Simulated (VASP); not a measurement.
# LiMg (Cmmm) in VASP: notebook

LiMg is run at these levels: PBEsol; tasks: single point, relaxation of cell and atoms.

Program: VASP 6.6.1. These are calculated values, not measurements. Logs are shortened: lines on timing, memory, paths and dates and some standing lists are left out, and cuts for length are marked.

## Step 1: The cell of the first run

It takes space group Cmmm (No. 65, orthorhombic). Conventional cell: a = 3.450 Å, b = 4.940 Å, c = 4.867 Å, α = 90.00°, β = 90.00°, γ = 90.00°. Li (site symmetry mmm) has 8 Mg at 2.98 to 3.47 Å and 6 Li at 3.01 to 3.45 Å within 3.9 Å. Mg (site symmetry mmm) has 8 Li at 2.98 to 3.47 Å and 6 Mg at 3.01 to 3.45 Å within 3.9 Å.

## Step 2: Single point, PBEsol

The input, INCAR:

```
SYSTEM = LiMg
ALGO     = Normal         ! electronic algorithm
EDIFF    = 1E-7           ! SCF threshold, eV
ENCUT    = 520            ! plane-wave cutoff, eV
GGA      = PS             ! functional
ISIF     = 2              ! what is computed and relaxed
ISMEAR   = 0              ! smearing method
LASPH    = .True.         ! aspherical terms in the spheres
LCHARG   = .True.         ! write CHGCAR
LELF     = .True.         ! ELF
LREAL    = .False.        ! projectors in reciprocal space
LVHAR    = .True.       
LWAVE    = .False.        ! write WAVECAR
NBANDS   = 10             ! bands
NELM     = 100            ! most SCF steps
PREC     = Accurate       ! precision mode
SIGMA    = 0.1            ! smearing width, eV
```

The input, KPOINTS:

```
k-points
0
Gamma
  14 14 10
  0 0 0
```

The input, POSCAR:

```
LiMg
1.0
    1.7251686946     -2.4698149438      0.0000000000
    1.7251686946      2.4698149438      0.0000000000
    0.0000000000      0.0000000000      4.8672302349
Li Mg
1 1
Direct
    0.0000000000      0.0000000000      0.0000000000
    0.5000000000      0.5000000000      0.5000000000
```

Potentials or basis: VASP PAW PBE potentials, release 64 (Li_sv, Mg).

Command:

```bash
$ cat potpaw_PBE.64/Li_sv/POTCAR potpaw_PBE.64/Mg/POTCAR > POTCAR
$ mpirun -np 1 vasp_std > vasp.out
```

OUTCAR:

```text
SYSTEM = LiMg
   EDIFF = 1E-7
   ENCUT = 520
   GGA = PS
   ISIF = 2
   ISMEAR = 0
   LASPH = .True.
   LREAL = .False.
   NELM = 100
   PREC = Accurate

 ion  position               nearest neighbor table
   1  0.000  0.000  0.000-   2 2.98   2 2.98   2 2.98   2 2.98
   2  0.500  0.500  0.500-   1 2.98   1 2.98   1 2.98   1 2.98

  LATTYP: Found a base centered orthorhombic cell.
 ALAT       =     3.4503373892
 B/A-ratio  =     1.4316367736
 C/A-ratio  =     1.4106534190

  Lattice vectors:

 A1 = (   1.7251686946,  -2.4698149438,   0.0000000000)
 A2 = (   1.7251686946,   2.4698149438,   0.0000000000)
 A3 = (   0.0000000000,   0.0000000000,   4.8672302349)

Analysis of symmetry for initial positions (statically):
=====================================================================
 Subroutine PRICEL returns:
 Original cell was already a primitive cell.

 Routine SETGRP: Setting up the symmetry group for a
 base centered orthorhombic supercell.

 Subroutine GETGRP returns: Found  8 space group operations
 (whereof  8 operations were pure point group operations)
 out of a pool of  8 trial point group operations.

The static configuration has the point symmetry D_2h.

Analysis of symmetry for dynamics (positions and initial velocities):
=====================================================================
 Subroutine PRICEL returns:
 Original cell was already a primitive cell.

 Routine SETGRP: Setting up the symmetry group for a
 base centered orthorhombic supercell.

 Subroutine GETGRP returns: Found  8 space group operations
 (whereof  8 operations were pure point group operations)
 out of a pool of  8 trial point group operations.

The dynamic configuration has the point symmetry D_2h.

 Subroutine INISYM returns: Found  8 space group operations
 (whereof  8 operations are pure point group operations),
 and found     1 'primitive' translations

----------------------------------------------------------------------------------------

                                     Primitive cell

  volume of cell :      41.4771

  direct lattice vectors                    reciprocal lattice vectors
     1.725168695 -2.469814944  0.000000000     0.289826729 -0.202444317  0.000000000
     1.725168695  2.469814944  0.000000000     0.289826729  0.202444317  0.000000000
     0.000000000  0.000000000  4.867230235     0.000000000  0.000000000  0.205455660

  length of vectors
     3.012672050  3.012672050  4.867230235     0.353529680  0.353529680  0.205455660

  position of ions in fractional coordinates (direct lattice)
     0.000000000  0.000000000  0.000000000
     0.500000000  0.500000000  0.500000000

[... 85 lines left out ...]
   TEBEG  =    0.0;   TEEND  =   0.0 temperature during run
   PSTRESS=    0.0 pullay stress
   NELECT =       5.0000    total number of electrons
   NUPDOWN=      -1.0000    fix difference up-down
   EMIN   =  10.00;   EMAX   =-10.00  energy-range for DOS
   EFERMI =   0.00;   METHOD = LEGACY
   ISMEAR =     0;   SIGMA  =   0.10  broadening in eV -4-tet -1-fermi 0-gaus
   EFERMI_NEDOS =   21; number of points for ismear=-14 and -15
   IALGO  =     38    algorithm
   IMIX   =      4    mixing-type and parameters
     AMIX     =   0.40;   BMIX     =  1.00
     AMIX_MAG =   1.60;   BMIX_MAG =  1.00
  volume/ion in A,a.u.               =      20.74       139.95
  Fermi-wavevector in a.u.,A,eV,Ry     =   0.808715  1.528250  8.898483  0.654020
  Thomas-Fermi vector in A             =   1.917572
   LORBIT       =      0    0 simple, 1 ext, 2 COOP (PROOUT), +10 PAW based schemes
   GGA     = PS    functional components
   LHFCALC =     F    Hartree Fock is set to
   AEXX    =    0.0000 exact exchange contribution
   IVDW    =     0    specifies the selected vdW correction
   LEPSILON=     F    determine dielectric tensor
   LRPA    =     F    only Hartree local field effects (RPA)
 non-spin polarized calculation
 Gauss-broadening in eV      SIGMA  =   0.10
  energy-cutoff  :      520.00
  volume of cell :       41.48
 maximum number of plane-waves:      1136
   NGX = 11   NGY = 11   NGZ = 19

 number of electron       5.0000000 magnetization

 Free energy of the ion-electron system (eV)
  ---------------------------------------------------
  ext. energy  EPLUGINS =         0.00000000
  ---------------------------------------------------
  free energy    TOTEN  =        -3.76310214 eV

  energy without entropy =       -3.76006610  energy(sigma->0) =       -3.76158412

 E-fermi :   1.6706     XC(G=0):  -7.9631

 val. band max:        1.6704347243   @ k =   0.5000   0.1429   0.5000
 cond. band min:       1.6725696408   @ k =   0.4286   0.3571   0.3000
 fundamental gap:      0.0021349164
 Fermi energy:         1.6705574552

 k-point     1 :       0.0000    0.0000    0.0000
  band No.  band energies     occupation
      1     -43.9672      2.00000
      2      -3.9992      2.00000
      3       1.1709      2.00000
      4       3.2823      0.00000
      5      11.9157      0.00000
      6      12.2695      0.00000
      7      13.1250      0.00000
      8      15.8461      0.00000
      9      16.9985      0.00000
     10      17.1665      0.00000
[... 287 lines left out ...]
 k-point    24 :       0.2857    0.1429    0.0000
  band No.  band energies     occupation
      1     -43.9595      2.00000
      2      -1.7372      2.00000
      3       3.4004      0.00000
      4       3.4674      0.00000
      5       5.2767      0.00000
      6       8.3244      0.00000
      7       9.3242      0.00000
      8      10.2025      0.00000
      9      12.8286      0.00000
     10      14.0816      0.00000

 [... further k-points ...]

------------------------ aborting loop because EDIFF is reached ----------------------------------------

  FORCE on cell =-STRESS in cart. coord.  units (eV):
  Direction    XX          YY          ZZ          XY          YZ          ZX
  --------------------------------------------------------------------------------------
  -------------------------------------------------------------------------------------
  Total       -0.0092282     -0.0157203     -0.0202829      0.0000000      0.0000000      0.0000000
  in kB       -0.3564688     -0.6072429     -0.7834874      0.0000000      0.0000000      0.0000000
  external PRESSURE =      -0.5823997 kB  Pullay stress =       0.0000000 kB

 VOLUME and BASIS-vectors are now :
 -----------------------------------------------------------------------------
  energy-cutoff  :      520.00
  volume of cell :       41.48
      direct lattice vectors                 reciprocal lattice vectors
     1.725168695 -2.469814944  0.000000000     0.289826729 -0.202444317  0.000000000
     1.725168695  2.469814944  0.000000000     0.289826729  0.202444317  0.000000000
     0.000000000  0.000000000  4.867230235     0.000000000  0.000000000  0.205455660

 POSITION                                       TOTAL-FORCE (eV/Angst)
 -----------------------------------------------------------------------------------
      0.00000      0.00000      0.00000         0.000000      0.000000      0.000000
      1.72517      0.00000      2.43362         0.000000      0.000000      0.000000
 -----------------------------------------------------------------------------------
    total drift:                                0.000000     -0.000000      0.000000

  FREE ENERGIE OF THE ION-ELECTRON SYSTEM (eV)
  ---------------------------------------------------
  free  energy   TOTEN  =        -3.7631021407 eV

  energy  without entropy=       -3.7600660962  energy(sigma->0) =       -3.76158412
```

Run time: 52 s. Hardware: 1 thread of AMD EPYC 9R45 (Zen 5), shared host; peak memory 0.24 GiB.

What came out:

```yaml
Free_energy: -3.7631 eV
Band_gap_on_the_k_mesh: zero (an odd number of electrons rules out a gap without spin polarisation)
```

Caveat: the cutoff is under 1.25 times the usual one of these potentials, so pressure, stress and relaxed cells hold a basis-set (Pulay) error; the PAW data sets were made with another functional, which shifts forces and pressure a little.

## Step 3: Relaxation of cell and atoms, PBEsol

The input, INCAR:

```
SYSTEM = LiMg
PREC = Accurate ; ENCUT = 600
EDIFF = 1E-6 ; ISMEAR = 0
SIGMA = 0.1 ; LREAL = .False.
LASPH = .True. ; NELM = 100
ALGO = Normal ; ISIF = 3
LWAVE = .False. ; LCHARG = .False.
GGA = PS ; IBRION = 2
NSW = 100 ; EDIFFG = -0.005
```

The input, KPOINTS:

```
regular mesh
0
Gamma
  14 14 10
  0 0 0
```

The input, POSCAR:

```
LiMg
1.0
    1.7246181000     -2.4619485100      0.0000000000
    1.7246181000      2.4619485100      0.0000000000
    0.0000000000      0.0000000000      4.8884131000
Li Mg
1 1
Direct
    0.0000000000      0.0000000000      0.0000000000
    0.5000000000      0.5000000000      0.5000000000
```

Potentials or basis: VASP PAW PBE potentials, release 64 (Li_sv, Mg).

Command:

```bash
$ cat potpaw_PBE.64/Li_sv/POTCAR potpaw_PBE.64/Mg/POTCAR > POTCAR
$ mpirun -np 1 vasp_std > vasp.out
```

Wall time 64 s (1 thread of AMD EPYC 9R45 (Zen 5), shared host); peak memory 0.25 GiB.

It converged, with:

```
Free energy                           : -3.7637 eV
Relaxed volume                        : 20.68 Å³/atom
Relaxed cell                          : a = 3.010 Å, b = 3.010 Å, c = 4.861 Å, α = 90.00°, β = 90.00°, γ = 110.15°
Space group after relaxing (to 0.1 Å) : Cmmm (No. 65)
Energy gained by relaxing             : 0.2 meV/atom
Ionic steps                           : 4
Pressure after relaxing               : 0.0 GPa
Band gap on the k mesh                : zero (an odd number of electrons rules out a gap without spin polarisation)
```

Step by step:
```csv
step,energy change (eV),largest force (eV/Å),pressure (GPa),volume (Å³)
1,0.0000,0.0000,-0.07,41.51
2,-0.0002,0.0000,-0.05,41.46
3,-0.0003,0.0000,-0.01,41.37
4,-0.0003,0.0000,-0.01,41.36
```

Final structure:
```
Li Mg
1.0
     1.72354   -2.46815    0.00000
     1.72354    2.46815    0.00000
     0.00000    0.00000    4.86086
Li Mg
1 1
Direct
  0.00000 0.00000 0.00000
  0.50000 0.50000 0.50000
```

Levels at points of the mesh, in eV from the Fermi level:
| k point | band 1 | band 2 | band 3 | band 4 | band 5 | band 6 |
| --- | --- | --- | --- | --- | --- | --- |
| (0.00, 0.00, 0.00) | -45.63 | -5.68 | -0.50 | 1.62 | 10.26 | 10.61 |
| (0.50, 0.00, 0.00) | -45.62 | -1.64 | -1.15 | 3.57 | 4.36 | 4.64 |
| (0.50, 0.50, 0.00) | -45.61 | -0.68 | 0.86 | 4.89 | 5.05 | 5.06 |
| (0.00, 0.00, 0.50) | -45.63 | -5.11 | -2.88 | 6.80 | 8.52 | 11.00 |
| (0.50, 0.00, 0.50) | -45.62 | -0.95 | -0.14 | 0.01 | 2.31 | 10.03 |
| (0.50, 0.50, 0.50) | -45.61 | 0.51 | 1.20 | 1.20 | 3.26 | 6.44 |

Caveat: the cutoff is under 1.25 times the usual one of these potentials, so pressure, stress and relaxed cells hold a basis-set (Pulay) error; the PAW data sets were made with another functional, which shifts forces and pressure a little.
